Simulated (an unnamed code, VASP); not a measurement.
# Cross-check of SnSb between VASP and the unnamed code

One calculation is typed for both programs; each brings its own data sets. How far apart do they land? The cell is taken from a series of runs on this material, whose earlier steps may have relaxed, scaled, displaced or heated it; both programs get it as it stands.

Main program and level: unnamed code; plane waves, with VASP 6.6.1 beside it; PBEsol.

**1. Set-up**

The structure is tetragonal, space group P4/nmm (No. 129). Conventional cell: a = 5.139 Å, b = 5.139 Å, c = 4.171 Å, α = 90.00°, β = 90.00°, γ = 90.00°. Nearest to Sn lie 4 Sb at 3.03 Å. Nearest to Sb lie 4 Sn at 3.03 Å. Farther neighbours are not listed.

Coordinates:

```xyz
4
Lattice="5.1394 0.0000 0.0000 0.0000 5.1394 0.0000 0.0000 0.0000 4.1710" Properties=species:S:1:pos:R:3 pbc="T T T"
Sn    0.0000    0.0000    2.0855
Sn    2.5697    2.5697    2.0855
Sb    0.0000    2.5697    3.6965
Sb    2.5697    0.0000    0.4745
```

**2. VASP: zone-centre phonons, PBEsol**

Second derivatives magnify differences that forces hide, and they need a tight electronic threshold.

Lines of VASP's logs that name or quote its potential files are left out.

File INCAR:

```
SYSTEM = SnSb
PREC = Accurate
ENCUT = 500
EDIFF = 1E-08
NELM = 120
ISMEAR = 1
SIGMA = 0.2
LREAL = .FALSE.
ALGO = Normal
GGA = PS
NBANDS = 25
LORBIT = 11
LWAVE = .FALSE.
LCHARG = .FALSE.
ISIF = 2
IBRION = 8
LASPH = .TRUE.
GGA_COMPAT = .FALSE.
KPAR = 2
```

File POSCAR:

```
SnSb
1.0
    5.1393917122      0.0000000000      0.0000000000
    0.0000000000      5.1393917122      0.0000000000
    0.0000000000      0.0000000000      4.1710426242
Sn Sb
2 2
Direct
    0.0000000000      0.0000000000      0.5000000000
    0.5000000000      0.5000000000      0.5000000000
    0.0000000000      0.5000000000      0.8862285563
    0.5000000000      0.0000000000      0.1137714437
```

File KPOINTS:

```
Automatic mesh
0
Gamma
8 8 10
0 0 0
```

The projector-augmented-wave data sets are Sn_d and Sb (PBE family, release 64).

Run with:

```bash
mpirun -np 2 vasp_std
```

Numbers of over 12 decimals in the logs are rounded to 6 here.

Output:

```text
[banner, memory and clock lines left out]
running    2 mpi-ranks, on    1 nodes
 distrk:  each k-point on    1 cores,    2 groups
 distr:  one band on    1 cores,    1 groups

 POSCAR found type information on POSCAR SnSb
 POSCAR found :  2 types and       4 ions
|                                                                             |
|               ----> ADVICE to this user running VASP <----                  |
|                                                                             |
|     You enforced a specific xc type in the INCAR file but a different       |
|     [... a line on the potential file left out ...]
|     I HOPE YOU KNOW WHAT YOU ARE DOING!                                     |
|                                                                             |

 LDA part: xc-table for (Slater+PW92), standard interpolation
 POSCAR, INCAR and KPOINTS ok, starting setup
 FFT: planning ... GRIDC
 FFT: planning ... GRID_SOFT
 FFT: planning ... GRID
 WAVECAR not read
 entering main loop
       N       E                     dE             d eps       ncg     rms          rms(c)
DAV:   1     0.302872450717E+03    0.30287E+03   -0.17628E+04  4500   0.181E+03
DAV:   2     0.155523605229E+02   -0.28732E+03   -0.28289E+03  4772   0.441E+02
DAV:   3    -0.164538678177E+02   -0.32006E+02   -0.31568E+02  5492   0.142E+02
DAV:   4    -0.175882638044E+02   -0.11344E+01   -0.11312E+01  5089   0.293E+01
DAV:   5    -0.176241148323E+02   -0.35851E-01   -0.35847E-01  6417   0.540E+00    0.348E+00
DAV:   6    -0.175703260722E+02    0.53789E-01   -0.82532E-02  5652   0.305E+00    0.198E+00
DAV:   7    -0.175542032862E+02    0.16123E-01   -0.46940E-02  5564   0.206E+00    0.307E-01
DAV:   8    -0.175531143617E+02    0.10889E-02   -0.59796E-03  5528   0.828E-01    0.821E-02
DAV:   9    -0.175531430474E+02   -0.28686E-04   -0.44316E-04  5722   0.134E-01    0.241E-02
DAV:  10    -0.175531422807E+02    0.76667E-06   -0.21995E-05  6465   0.361E-02    0.733E-03
DAV:  11    -0.175531421628E+02    0.11788E-06   -0.27998E-06  5644   0.186E-02    0.254E-03
DAV:  12    -0.175531415703E+02    0.59245E-06   -0.54232E-07  5591   0.914E-03    0.682E-04
DAV:  13    -0.175531415465E+02    0.23877E-07   -0.59248E-08  4405   0.184E-03    0.256E-04
DAV:  14    -0.175531415475E+02   -0.98771E-09   -0.49810E-09  2711   0.729E-04
   1 F= -.17553142E+02 E0= -.17552986E+02  d E =-.465569E-03
 Linear response reoptimize wavefunctions to high precision
DAV:   1    -0.175531415395E+02    0.79444E-08   -0.19185E-09  2869   0.578E-04
DAV:   2    -0.175531415396E+02   -0.60027E-10   -0.69658E-10  2669   0.253E-04
 Linear response DOF=           4
 Linear response progress:
  Degree of freedom:   1/  4
       N       E                     dE             d eps       ncg     rms          rms(c)
RMM:   1    -0.219063150232E+00   -0.21906E+00    0.42304E-01 13007   0.963E+00
RMM:   2    -0.224941775293E+00   -0.58786E-02   -0.16868E-02 18741   0.899E-01    0.482E-02
RMM:   3    -0.224916586293E+00    0.25189E-04   -0.12036E-03 19679   0.250E-01    0.208E-02
RMM:   4    -0.224808214795E+00    0.10837E-03   -0.19789E-05 20735   0.745E-02    0.108E-02
RMM:   5    -0.224770870595E+00    0.37344E-04   -0.18252E-06 20078   0.240E-02    0.329E-03
RMM:   6    -0.224761921505E+00    0.89491E-05    0.13657E-05 20991   0.825E-03    0.119E-03
RMM:   7    -0.224760953892E+00    0.96761E-06    0.18102E-05 20453   0.288E-03    0.300E-04
RMM:   8    -0.224759596689E+00    0.13572E-05    0.12411E-05 21196   0.120E-03    0.101E-04
RMM:   9    -0.224759011805E+00    0.58488E-06    0.80782E-06 21340   0.584E-04    0.183E-05
RMM:  10    -0.224759075918E+00   -0.64113E-07    0.54596E-06 21752   0.331E-04    0.829E-06
RMM:  11    -0.224759189157E+00   -0.11324E-06    0.34332E-06 21953   0.221E-04    0.498E-06
RMM:  12    -0.224759281140E+00   -0.91982E-07    0.21685E-06 22100   0.169E-04    0.181E-06
RMM:  13    -0.224759352236E+00   -0.71096E-07    0.13881E-06 22570   0.143E-04    0.129E-06
RMM:  14    -0.224759394890E+00   -0.42654E-07    0.81578E-07 21441   0.130E-04    0.104E-06
RMM:  15    -0.224759396376E+00   -0.14858E-08    0.51206E-07 22441   0.123E-04    0.473E-07
RMM:  16    -0.224759422084E+00   -0.25708E-07    0.28337E-07 20348   0.119E-04    0.319E-07
RMM:  17    -0.224759423248E+00   -0.11639E-08    0.18546E-07 19939   0.117E-04    0.106E-07
RMM:  18    -0.224759430533E+00   -0.72856E-08    0.10034E-07 18697   0.116E-04    0.574E-08
 first order change of Fermi-energy   0.58239E-05
 force on displaced ion       1 direction 1 :  -3.377   0.000  -0.000
 Linear response progress:
  Degree of freedom:   2/  4
       N       E                     dE             d eps       ncg     rms          rms(c)
RMM:   1    -0.214194044304E+00   -0.21419E+00    0.48622E-01  9262   0.100E+01
RMM:   2    -0.219796335410E+00   -0.56023E-02   -0.13845E-02 13388   0.827E-01    0.468E-02
RMM:   3    -0.219807576105E+00   -0.11241E-04   -0.11183E-03 14099   0.236E-01    0.193E-02
RMM:   4    -0.219698732271E+00    0.10884E-03   -0.60765E-05 14509   0.655E-02    0.111E-02
RMM:   5    -0.219656254311E+00    0.42478E-04   -0.57204E-06 14434   0.208E-02    0.373E-03
RMM:   6    -0.219644666419E+00    0.11588E-04   -0.35228E-06 14676   0.699E-03    0.672E-04
RMM:   7    -0.219646871423E+00   -0.22050E-05   -0.33353E-06 14724   0.237E-03    0.317E-04
RMM:   8    -0.219646932643E+00   -0.61220E-07   -0.10341E-06 14755   0.981E-04    0.992E-05
RMM:   9    -0.219646230854E+00    0.70179E-06   -0.95038E-08 15044   0.474E-04    0.477E-05
RMM:  10    -0.219645917483E+00    0.31337E-06    0.89687E-07 15105   0.272E-04    0.810E-06
RMM:  11    -0.219646019560E+00   -0.10208E-06    0.94562E-08 15820   0.188E-04    0.460E-06
RMM:  12    -0.219646008835E+00    0.10725E-07    0.41978E-08 15582   0.149E-04    0.274E-06
RMM:  13    -0.219645981163E+00    0.27672E-07    0.11221E-07 15518   0.133E-04    0.207E-06
RMM:  14    -0.219645996557E+00   -0.15394E-07    0.66832E-08 15290   0.124E-04    0.157E-06
RMM:  15    -0.219645993731E+00    0.28267E-08    0.46637E-08 13381   0.120E-04    0.145E-06
 first order change of Fermi-energy   0.29546E-05
 force on displaced ion       1 direction 3 :   0.000   0.000  -3.311
 Linear response progress:
  Degree of freedom:   3/  4
       N       E                     dE             d eps       ncg     rms          rms(c)
RMM:   1    -0.313477656808E-01   -0.31348E-01    0.21699E-02 18169   0.921E-01
RMM:   2    -0.289154867976E-01    0.24323E-02   -0.24237E-03 17143   0.230E-01    0.360E-02
RMM:   3    -0.289944972529E-01   -0.79010E-04   -0.14329E-04 20001   0.616E-02    0.200E-02
RMM:   4    -0.290314198870E-01   -0.36923E-04    0.17472E-05 19842   0.207E-02    0.480E-03
RMM:   5    -0.290430639697E-01   -0.11644E-04    0.98769E-07 20390   0.539E-03    0.118E-03
RMM:   6    -0.290415207072E-01    0.15433E-05   -0.34363E-07 20560   0.127E-03    0.652E-04
RMM:   7    -0.290406208071E-01    0.89990E-06   -0.27006E-07 20358   0.499E-04    0.703E-05
RMM:   8    -0.290406677654E-01   -0.46958E-07   -0.62120E-08 21300   0.156E-04    0.307E-05
RMM:   9    -0.290406387797E-01    0.28986E-07    0.78991E-09 21478   0.816E-05    0.572E-06
RMM:  10    -0.290406428910E-01   -0.41113E-08   -0.94738E-09 21653   0.592E-05    0.313E-06
 first order change of Fermi-energy  -0.10931E-04
 force on displaced ion       3 direction 1 :  -2.745   0.000  -0.001
 Linear response progress:
  Degree of freedom:   4/  4
       N       E                     dE             d eps       ncg     rms          rms(c)
RMM:   1    -0.268605701929E-01   -0.26861E-01    0.16513E-02  7734   0.914E-01
RMM:   2    -0.252476023016E-01    0.16130E-02   -0.24784E-03  7404   0.203E-01    0.431E-02
RMM:   3    -0.251927968190E-01    0.54805E-04   -0.14374E-04  8432   0.563E-02    0.244E-02
RMM:   4    -0.251756100683E-01    0.17187E-04   -0.27217E-05  8460   0.191E-02    0.791E-03
RMM:   5    -0.251813265396E-01   -0.57165E-05   -0.92602E-06  8722   0.634E-03    0.250E-03
RMM:   6    -0.251841241028E-01   -0.27976E-05    0.24802E-06  7858   0.181E-03    0.494E-04
RMM:   7    -0.251848642648E-01   -0.74016E-06   -0.92460E-07  8805   0.539E-04    0.142E-04
RMM:   8    -0.251848707628E-01   -0.64979E-08   -0.24600E-07  7946   0.207E-04    0.288E-05
RMM:   9    -0.251848312750E-01    0.39488E-07   -0.81714E-08  9439   0.100E-04    0.126E-05
RMM:  10    -0.251848249089E-01    0.63661E-08   -0.16770E-07  9036   0.583E-05    0.407E-06
RMM:  11    -0.251848250368E-01   -0.12790E-09   -0.20248E-07  9516   0.490E-05    0.112E-06
RMM:  12    -0.251848293248E-01   -0.42880E-08   -0.24549E-07  7753   0.460E-05    0.375E-07
RMM:  13    -0.251848291987E-01    0.12611E-09   -0.20431E-07  5932   0.451E-05    0.866E-08
 first order change of Fermi-energy   0.28297E-01
 force on displaced ion       3 direction 3 :   0.000   0.000  -3.664
 Linear response finished
```

Parts of OUTCAR (step 2):

```text
ion  position               nearest neighbor table
   1  0.000  0.000  0.500-   3 3.03   4 3.03   3 3.03   4 3.03   4 3.63   3 3.63   4 3.63   3 3.63
                             2 3.63   2 3.63   2 3.63   2 3.63
   2  0.500  0.500  0.500-   3 3.03   4 3.03   4 3.03   3 3.03   4 3.63   4 3.63   3 3.63   3 3.63
                             1 3.63   1 3.63   1 3.63   1 3.63
   3  0.000  0.500  0.886-   1 3.03   2 3.03   1 3.03   2 3.03   1 3.63   1 3.63   2 3.63   2 3.63
                             4 3.76   4 3.76   4 3.76   4 3.76
   4  0.500  0.000  0.114-   1 3.03   2 3.03   2 3.03   1 3.03   1 3.63   2 3.63   2 3.63   1 3.63
                             3 3.76   3 3.76   3 3.76   3 3.76

  LATTYP: Found a simple tetragonal cell.
 ALAT       =     5.1393917122
 C/A-ratio  =     0.8115829378

 Subroutine GETGRP returns: Found 16 space group operations
 (whereof  8 operations were pure point group operations)

The static configuration has the point symmetry D_2d.
 The point group associated with its full space group is D_4h.

 Found     90 irreducible k-points:

   k-points           NKPTS =     90   k-points in BZ     NKDIM =     90   number of bands    NBANDS=     25

   dimension x,y,z NGX =    40 NGY =   40 NGZ =   30
   dimension x,y,z NGXF=    80 NGYF=   80 NGZF=   60

   ENCUT  =  500.0 eV  36.75 Ry    6.06 a.u.   9.37  9.37  7.60*2*pi/ulx,y,z

   NELECT =      38.0000    total number of electrons

 k-points in reciprocal lattice and weights: Automatic mesh
   0.00000000  0.00000000  0.00000000       0.002
   0.12500000  0.00000000  0.00000000       0.006
   0.25000000  0.00000000  0.00000000       0.006
   0.37500000  0.00000000  0.00000000       0.006
   0.50000000  0.00000000  0.00000000       0.003
   0.12500000  0.12500000  0.00000000       0.006
   0.25000000  0.12500000  0.00000000       0.013
   0.37500000  0.12500000  0.00000000       0.013
   0.50000000  0.12500000  0.00000000       0.006
[...]
0.50000000  0.37500000  0.50000000       0.006
   0.50000000  0.50000000  0.50000000       0.002

 average (electrostatic) potential at core
       1 -99.0179       2 -99.0179       3 -84.6154       4 -84.6154

  Total        0.0158151      0.0158151      0.0150482      0.0000000     -0.0000000      0.0000000
  in kB        0.2299922      0.2299922      0.2188400      0.0000000     -0.0000000      0.0000000
  external PRESSURE =       0.2262748 kB  Pullay stress =       0.0000000 kB

  energy-cutoff  :      500.00
  volume of cell :      110.17
      direct lattice vectors                 reciprocal lattice vectors
     5.139391712  0.000000000  0.000000000     0.194575556  0.000000000  0.000000000
     0.000000000  5.139391712  0.000000000     0.000000000  0.194575556  0.000000000
     0.000000000  0.000000000  4.171042624     0.000000000  0.000000000  0.239748209

 POSITION                                       TOTAL-FORCE (eV/Angst)
 -----------------------------------------------------------------------------------
      0.00000      0.00000      2.08552         0.000000     -0.000000      0.000000
      2.56970      2.56970      2.08552         0.000000      0.000000      0.000000
      0.00000      2.56970      3.69650        -0.000000      0.000000      0.018525
      2.56970      0.00000      0.47455         0.000000      0.000000     -0.018525
 -----------------------------------------------------------------------------------
    total drift:                               -0.000000      0.000000     -0.000000

 Eigenvectors and eigenvalues of the dynamical matrix
 ----------------------------------------------------

   1 f  =    3.839129 THz    24.121956 2PiTHz  128.059544 cm-1    15.877353 meV
             X         Y         Z           dx          dy          dz
      0.000000  0.000000  2.085521     0.000000    0.000000    0.503369
      2.569696  2.569696  2.085521    -0.000000   -0.000000    0.503369
      0.000000  2.569696  3.696497     0.000000   -0.000000   -0.496608
      2.569696  0.000000  0.474546    -0.000000    0.000000   -0.496608

   2 f  =    3.474488 THz    21.830851 2PiTHz  115.896439 cm-1    14.369321 meV
             X         Y         Z           dx          dy          dz
      0.000000  0.000000  2.085521    -0.127240    0.552060    0.000000
      2.569696  2.569696  2.085521     0.127240   -0.552060   -0.000000
      0.000000  2.569696  3.696497    -0.095033   -0.412321   -0.000000
      2.569696  0.000000  0.474546     0.095033    0.412321   -0.000000

   3 f  =    3.474488 THz    21.830851 2PiTHz  115.896439 cm-1    14.369321 meV
             X         Y         Z           dx          dy          dz
      0.000000  0.000000  2.085521     0.552060    0.127240    0.000000
      2.569696  2.569696  2.085521    -0.552060   -0.127240   -0.000000
      0.000000  2.569696  3.696497     0.412321   -0.095033    0.000000
      2.569696  0.000000  0.474546    -0.412321    0.095033    0.000000

   4 f  =    3.241299 THz    20.365681 2PiTHz  108.118090 cm-1    13.404929 meV
             X         Y         Z           dx          dy          dz
      0.000000  0.000000  2.085521    -0.298151    0.405059   -0.000000
      2.569696  2.569696  2.085521    -0.298151    0.405059   -0.000000
      0.000000  2.569696  3.696497     0.294634   -0.400280    0.000000
      2.569696  0.000000  0.474546     0.294634   -0.400280   -0.000000

   5 f  =    3.241299 THz    20.365681 2PiTHz  108.118090 cm-1    13.404929 meV
             X         Y         Z           dx          dy          dz
      0.000000  0.000000  2.085521     0.405059    0.298151   -0.000000
      2.569696  2.569696  2.085521     0.405059    0.298151    0.000000
      0.000000  2.569696  3.696497    -0.400280   -0.294634   -0.000000
      2.569696  0.000000  0.474546    -0.400280   -0.294634    0.000000

   6 f  =    2.727938 THz    17.140139 2PiTHz   90.994210 cm-1    11.281839 meV
             X         Y         Z           dx          dy          dz
      0.000000  0.000000  2.085521    -0.000000    0.000000   -0.000000
      2.569696  2.569696  2.085521    -0.000000    0.000000    0.000000
      0.000000  2.569696  3.696497     0.000000   -0.000000   -0.707107
      2.569696  0.000000  0.474546     0.000000   -0.000000    0.707107

   7 f  =    2.483206 THz    15.602442 2PiTHz   82.830828 cm-1    10.269709 meV
             X         Y         Z           dx          dy          dz
      0.000000  0.000000  2.085521    -0.000000    0.000000   -0.707107
      2.569696  2.569696  2.085521     0.000000    0.000000    0.707107
      0.000000  2.569696  3.696497     0.000000   -0.000000    0.000000
      2.569696  0.000000  0.474546    -0.000000    0.000000   -0.000000

   8 f  =    1.533026 THz     9.632286 2PiTHz   51.136239 cm-1     6.340083 meV
             X         Y         Z           dx          dy          dz
      0.000000  0.000000  2.085521    -0.096938    0.411877    0.000000
      2.569696  2.569696  2.085521     0.096938   -0.411877   -0.000000
      0.000000  2.569696  3.696497     0.129792    0.551466   -0.000000
      2.569696  0.000000  0.474546    -0.129792   -0.551466   -0.000000

   9 f  =    1.533026 THz     9.632286 2PiTHz   51.136239 cm-1     6.340083 meV
             X         Y         Z           dx          dy          dz
      0.000000  0.000000  2.085521     0.411877    0.096938   -0.000000
      2.569696  2.569696  2.085521    -0.411877   -0.096938    0.000000
      0.000000  2.569696  3.696497    -0.551466    0.129792   -0.000000
      2.569696  0.000000  0.474546     0.551466   -0.129792    0.000000

  10 f/i=    0.001257 THz     0.007895 2PiTHz    0.041916 cm-1     0.005197 meV
             X         Y         Z           dx          dy          dz
      0.000000  0.000000  2.085521     0.086978   -0.489355    0.000000
      2.569696  2.569696  2.085521     0.086978   -0.489355    0.000000
      0.000000  2.569696  3.696497     0.088016   -0.495197    0.000000
      2.569696  0.000000  0.474546     0.088016   -0.495197    0.000000

  11 f/i=    0.001257 THz     0.007895 2PiTHz    0.041916 cm-1     0.005197 meV
             X         Y         Z           dx          dy          dz
      0.000000  0.000000  2.085521     0.489355    0.086978    0.000000
      2.569696  2.569696  2.085521     0.489355    0.086978    0.000000
      0.000000  2.569696  3.696497     0.495197    0.088016    0.000000
      2.569696  0.000000  0.474546     0.495197    0.088016    0.000000

  12 f/i=    0.001688 THz     0.010606 2PiTHz    0.056308 cm-1     0.006981 meV
             X         Y         Z           dx          dy          dz
      0.000000  0.000000  2.085521    -0.000000   -0.000000    0.496608
      2.569696  2.569696  2.085521    -0.000000   -0.000000    0.496608
      0.000000  2.569696  3.696497    -0.000000   -0.000000    0.503369
      2.569696  0.000000  0.474546    -0.000000   -0.000000    0.503369

 ELASTIC MODULI CONTR FROM IONIC RELAXATION (kBar)
 Direction    XX          YY          ZZ          XY          YZ          ZX
 --------------------------------------------------------------------------------
 XX        -363.9478    221.4216   -110.8511      0.0000      0.0000     -0.0000
 YY         221.4216   -363.9478   -110.8511      0.0000     -0.0000      0.0000
 ZZ        -110.8511   -110.8511   -172.4310      0.0000     -0.0000      0.0000
 XY           0.0000      0.0000      0.0000      0.0000      0.0000      0.0000
 YZ           0.0000     -0.0000     -0.0000      0.0000    -98.1616      0.0000
 ZX          -0.0000      0.0000      0.0000      0.0000      0.0000   -130.7962
 --------------------------------------------------------------------------------
```

[end of part 1 of 2]

[Lines on the potential files, build, host, timing and source positions are cut from VASP's logs without a mark.]

[Logs are printed without paths, hosts, clocks, repeated set-up lines and the standing remarks that a program may print on its own settings, such as how far it seeks lower states.]

[Hosts, paths, dates, database ids (printed as entryN), source tags and the programs' standing remarks are cut or masked in the printed files.]

[VASP runs that did not converge can be left out without a line of their own.]
